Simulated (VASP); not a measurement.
# EuCd (Pm-3m) in VASP: single point with PBEsol

Aim: the single point of EuCd with PBEsol.

All numbers are computed with VASP 6.6.1; they aren't measurements. Logs are shortened: lines on timing, memory, paths and dates and some standing lists are left out, and cuts for length are marked.

### 1 The cell of the first run

The structure is cubic, space group Pm-3m (No. 221). The conventional cell has a = 3.917 Å, b = 3.917 Å, c = 3.917 Å, α = 90.00°, β = 90.00°, γ = 90.00°. Within 4.5 Å of Eu (site symmetry m-3m) lie 8 Cd at 3.39 Å and 6 Eu at 3.92 Å. Cd (site symmetry m-3m) has 8 Eu at 3.39 Å and 6 Cd at 3.92 Å within 4.5 Å.

### 2 Single point, PBEsol, collinear spin, ferromagnetic start

Contents of INCAR:

```
ALGO = Normal
EDIFF = 1E-6
ENCUT = 600
GGA = PS
GGA_COMPAT = False
ISIF = 2
ISMEAR = -1
ISPIN = 2
LASPH = True
LCHARG = False
LMAXMIX = 6
LORBIT = 11
LREAL = False
LWAVE = False
MAGMOM = 9.1 0
NBANDS = 26
NELM = 200
PREC = Accurate
SIGMA = 0.1
```

Contents of KPOINTS:

```
k-points
0
Gamma
  6 6 6
```

Contents of POSCAR:

```
EuCd
1.0
    3.9168500000      0.0000000000      0.0000000000
    0.0000000000      3.9168500000      0.0000000000
    0.0000000000      0.0000000000      3.9168500000
Eu Cd
1 1
Direct
    0.5000000000      0.5000000000      0.5000000000
    0.0000000000      0.0000000000      0.0000000000
```

Potentials or basis: VASP PAW PBE potentials, release 64 (Eu, Cd).

Run with:

```sh
$ cat potpaw_PBE.64/Eu/POTCAR potpaw_PBE.64/Cd/POTCAR > POTCAR
$ mpirun -np 1 vasp_std > vasp.out
```

OUTCAR:

```text
EDIFF = 1E-6
   ENCUT = 600
   GGA = PS
   ISIF = 2
   ISMEAR = -1
   ISPIN = 2
   LASPH = True
   LORBIT = 11
   LREAL = False
   NELM = 200
   PREC = Accurate

 ion  position               nearest neighbor table
   1  0.500  0.500  0.500-   2 3.39   2 3.39   2 3.39   2 3.39   2 3.39   2 3.39   2 3.39   2 3.39

   2  0.000  0.000  0.000-   1 3.39   1 3.39   1 3.39   1 3.39   1 3.39   1 3.39   1 3.39   1 3.39

  LATTYP: Found a simple cubic cell.
 ALAT       =     3.9168500000

  Lattice vectors:

 A1 = (   3.9168500000,   0.0000000000,   0.0000000000)
 A2 = (   0.0000000000,   3.9168500000,   0.0000000000)
 A3 = (   0.0000000000,   0.0000000000,   3.9168500000)

Analysis of symmetry for initial positions (statically):
=====================================================================
 Subroutine PRICEL returns:
 Original cell was already a primitive cell.

 Routine SETGRP: Setting up the symmetry group for a
 simple cubic supercell.

 Subroutine GETGRP returns: Found 48 space group operations
 (whereof 48 operations were pure point group operations)
 out of a pool of 48 trial point group operations.

The static configuration has the point symmetry O_h .

Analysis of symmetry for dynamics (positions and initial velocities):
=====================================================================
 Subroutine PRICEL returns:
 Original cell was already a primitive cell.

 Routine SETGRP: Setting up the symmetry group for a
 simple cubic supercell.

 Subroutine GETGRP returns: Found 48 space group operations
 (whereof 48 operations were pure point group operations)
 out of a pool of 48 trial point group operations.

The dynamic configuration has the point symmetry O_h .

Analysis of structural, dynamic, and magnetic symmetry:
=====================================================================
 Subroutine PRICEL returns:
 Original cell was already a primitive cell.

 Routine SETGRP: Setting up the symmetry group for a
 simple cubic supercell.

 Subroutine GETGRP returns: Found 48 space group operations
 (whereof 48 operations were pure point group operations)
 out of a pool of 48 trial point group operations.

The overall configuration has the point symmetry O_h .

 Subroutine INISYM returns: Found 48 space group operations
 (whereof 48 operations are pure point group operations),
 and found     1 'primitive' translations

----------------------------------------------------------------------------------------

                                     Primitive cell

  volume of cell :      60.0912

  direct lattice vectors                    reciprocal lattice vectors
     3.916850000  0.000000000  0.000000000     0.255307198  0.000000000  0.000000000
     0.000000000  3.916850000  0.000000000     0.000000000  0.255307198  0.000000000
     0.000000000  0.000000000  3.916850000     0.000000000  0.000000000  0.255307198

  length of vectors
     3.916850000  3.916850000  3.916850000     0.255307198  0.255307198  0.255307198

  position of ions in fractional coordinates (direct lattice)
     0.500000000  0.500000000  0.500000000
     0.000000000  0.000000000  0.000000000

  ion indices of the primitive-cell ions
   primitive index   ion index
                 1           1
                 2           2

----------------------------------------------------------------------------------------

 KPOINTS: k-points

Automatic generation of k-mesh.
 Grid dimensions read from file:
 generate k-points for:    6    6    6

 Generating k-lattice:

  Cartesian coordinates                     Fractional coordinates (reciprocal lattice)
     0.042551200  0.000000000  0.000000000     0.166666667  0.000000000  0.000000000
     0.000000000  0.042551200  0.000000000     0.000000000  0.166666667  0.000000000
     0.000000000  0.000000000  0.042551200     0.000000000  0.000000000  0.166666667

  Length of vectors
     0.042551200  0.042551200  0.042551200

  Shift w.r.t. Gamma in fractional coordinates (k-lattice)
     0.000000000  0.000000000  0.000000000

 Subroutine IBZKPT returns following result:
 ===========================================

 Found     20 irreducible k-points:

 Following reciprocal coordinates:
            Coordinates               Weight
  0.000000  0.000000  0.000000      1.000000
  0.166667  0.000000  0.000000      6.000000
  0.333333  0.000000  0.000000      6.000000
  0.500000  0.000000  0.000000      3.000000
  0.166667  0.166667  0.000000     12.000000
  0.333333  0.166667  0.000000     24.000000
[... 12 lines left out ...]
  0.500000  0.500000  0.333333      6.000000
  0.500000  0.500000  0.500000      1.000000
   k-points           NKPTS =     20   k-points in BZ     NKDIM =     20   number of bands    NBANDS=     26
   number of dos      NEDOS =    301   number of ions     NIONS =      2
   total plane-waves  NPLWV =  32768
   dimension x,y,z NGX =    32 NGY =   32 NGZ =   32
   dimension x,y,z NGXF=    64 NGYF=   64 NGZF=   64
   ions per type =               1   1
   NGX,Y,Z   is equivalent  to a cutoff of  13.58, 13.58, 13.58 a.u.
   NGXF,Y,Z  is equivalent  to a cutoff of  27.16, 27.16, 27.16 a.u.
 SYSTEM =  unknown system
   PREC   = accura    normal or accurate (medium, high low for compatibility)
   ISTART =      0    job   : 0-new  1-cont  2-samecut
   ICHARG =      2    charge: 1-file 2-atom 10-const
   ISPIN  =      2    spin polarized calculation?
   LNONCOLLINEAR =      F non collinear calculations
   LSORBIT =      F    spin-orbit coupling
   LASPH  =      T    aspherical Exc in radial PAW
   ENCUT  =  600.0 eV  44.10 Ry    6.64 a.u.   7.82  7.82  7.82*2*pi/ulx,y,z
   NELM   =    200;   NELMIN=  2; NELMDL= -5     # of ELM steps
   EDIFF  = 0.1E-05   stopping-criterion for ELM
   LREAL  =      F    real-space projection
   EDIFFG = 0.1E-04   stopping-criterion for IOM
   NSW    =      0    number of steps for IOM
   IBRION =     -1    ionic relax: 0-MD 1-quasi-New 2-CG
   NFREE  =      0    steps in history (QN), initial steepest desc. (CG)
   ISIF   =      2    stress and relaxation
   ISYM   =      2    0-nonsym 1-usesym 2-fastsym
   POTIM  = 0.5000    time-step for ionic-motion
   TEBEG  =    0.0;   TEEND  =   0.0 temperature during run
   PSTRESS=    0.0 pullay stress
   NELECT =      29.0000    total number of electrons
   NUPDOWN=      -1.0000    fix difference up-down
   EMIN   =  10.00;   EMAX   =-10.00  energy-range for DOS
   EFERMI =   0.00;   METHOD = LEGACY
   ISMEAR =    -1;   SIGMA  =   0.10  broadening in eV -4-tet -1-fermi 0-gaus
   EFERMI_NEDOS =   21; number of points for ismear=-14 and -15
   IALGO  =     38    algorithm
   IMIX   =      4    mixing-type and parameters
     AMIX     =   0.40;   BMIX     =  1.00
     AMIX_MAG =   1.60;   BMIX_MAG =  1.00
  volume/ion in A,a.u.               =      30.05       202.76
  Fermi-wavevector in a.u.,A,eV,Ry     =   1.284115  2.426625 22.435342  1.648951
  Thomas-Fermi vector in A             =   2.416328
   LORBIT       =     11    0 simple, 1 ext, 2 COOP (PROOUT), +10 PAW based schemes
   GGA     = PS    functional components
   LHFCALC =     F    Hartree Fock is set to
   AEXX    =    0.0000 exact exchange contribution
   IVDW    =     0    specifies the selected vdW correction
   LEPSILON=     F    determine dielectric tensor
   LRPA    =     F    only Hartree local field effects (RPA)
 spin polarized calculation
  energy-cutoff  :      600.00
  volume of cell :       60.09
 maximum number of plane-waves:      2028
 NGX is ok and might be reduce to    32
   NGX = 15   NGY = 15   NGZ = 15

 number of electron      29.0000001 magnetization       6.9851012

 Free energy of the ion-electron system (eV)
  ---------------------------------------------------
  ext. energy  EPLUGINS =         0.00000000
  ---------------------------------------------------
  free energy    TOTEN  =       -13.66750946 eV

  energy without entropy =      -13.57210295  energy(sigma->0) =      -13.61980620

 E-fermi :   2.2612     XC(G=0): -10.0212

 val. band max:        2.1457367770   @ k =   0.5000   0.5000   0.1667
 cond. band min:       2.3041305617   @ k =   0.3333   0.3333   0.1667
 fundamental gap:      0.1583937847
 Fermi energy:         2.2611600245

 spin component 1

 k-point     1 :       0.0000    0.0000    0.0000
  band No.  band energies     occupation
      1     -39.2796      1.00000
      2     -17.9281      1.00000
      3     -17.9281      1.00000
      4     -17.9281      1.00000
      5      -6.3316      1.00000
      6      -6.3316      1.00000
[... 18 lines left out ...]
     25       6.6314      0.00000
     26       9.5780      0.00000
[... 527 lines left out ...]
      3     -18.1130      1.00000
      4     -18.1130      1.00000
      5      -6.2382      1.00000
      6      -6.2382      1.00000
[... 18 lines left out ...]
     25       7.9052      0.00000
     26       9.6127      0.00000
 Fermi energy:         2.2611600245

 spin component 2

 k-point     1 :       0.0000    0.0000    0.0000
  band No.  band energies     occupation
      1     -36.2348      1.00000
      2     -15.6873      1.00000
      3     -15.6873      1.00000
      4     -15.6873      1.00000
      5      -6.3224      1.00000
      6      -6.3224      1.00000
[... 18 lines left out ...]
     25       7.7029      0.00000
     26      10.1197      0.00000
[... 528 lines left out ...]
      4     -15.9231      1.00000
      5      -6.2149      1.00000
      6      -6.2149      1.00000
[... 18 lines left out ...]
     25       9.1775      0.00000
     26      10.5546      0.00000

------------------------ aborting loop because EDIFF is reached ----------------------------------------

  FORCE on cell =-STRESS in cart. coord.  units (eV):
  Direction    XX          YY          ZZ          XY          YZ          ZX
  --------------------------------------------------------------------------------------
  -------------------------------------------------------------------------------------
  Total       -0.8663628     -0.8663628     -0.8663628     -0.0000000     -0.0000000     -0.0000000
  in kB      -23.0993388    -23.0993388    -23.0993388     -0.0000000     -0.0000000     -0.0000000
  external PRESSURE =     -23.0993388 kB  Pullay stress =       0.0000000 kB

 VOLUME and BASIS-vectors are now :
 -----------------------------------------------------------------------------
  energy-cutoff  :      600.00
  volume of cell :       60.09
      direct lattice vectors                 reciprocal lattice vectors
     3.916850000  0.000000000  0.000000000     0.255307198  0.000000000  0.000000000
     0.000000000  3.916850000  0.000000000     0.000000000  0.255307198  0.000000000
     0.000000000  0.000000000  3.916850000     0.000000000  0.000000000  0.255307198

 POSITION                                       TOTAL-FORCE (eV/Angst)
 -----------------------------------------------------------------------------------
      1.95843      1.95843      1.95843         0.000000      0.000000      0.000000
      0.00000      0.00000      0.00000         0.000000      0.000000      0.000000
 -----------------------------------------------------------------------------------
    total drift:                                0.000000      0.000000     -0.000000

  FREE ENERGIE OF THE ION-ELECTRON SYSTEM (eV)
  ---------------------------------------------------
  free  energy   TOTEN  =       -13.6675094563 eV

  energy  without entropy=      -13.5721029470  energy(sigma->0) =      -13.61980620

 total charge

# of ion       s       p       d       f       tot
--------------------------------------------------
    1        2.060   5.697   0.316   6.602  14.675
    2        0.618   0.279   9.445   0.000  10.343
--------------------------------------------------
tot          2.678   5.976   9.762   6.602  25.018

 magnetization (x)

# of ion       s       p       d       f       tot
--------------------------------------------------
    1       -0.005  -0.092   0.074   6.589   6.566
    2       -0.017   0.018   0.001   0.000   0.002
--------------------------------------------------
tot         -0.022  -0.074   0.076   6.589   6.568
```

It took 74 s on 1 thread of Intel Xeon 8481C, shared host; peak memory 0.25 GiB.

What came out:

```yaml
Free_energy: -13.6675 eV
Pressure: -2.3 GPa
Band_gap_on_the_k_mesh: zero (filled and empty bands overlap)
Net_moment: 6.99 μB per cell
Site_moments: Eu +6.57; Cd +0.00 μB
Valence_electrons_inside_the_program's_atomic_spheres: Eu 14.68; Cd 10.34
```

Caveat: the PAW data sets were made with another functional, which shifts forces and pressure a little; spin-orbit coupling is left out, which moves the levels of the heavy elements; semilocal functionals describe open f shells poorly, which spoils levels, moments and volumes. The state reached can hang on the start; a lower one may exist.

The gap in the log of VASP goes by the Fermi energy; the results here count the filled bands.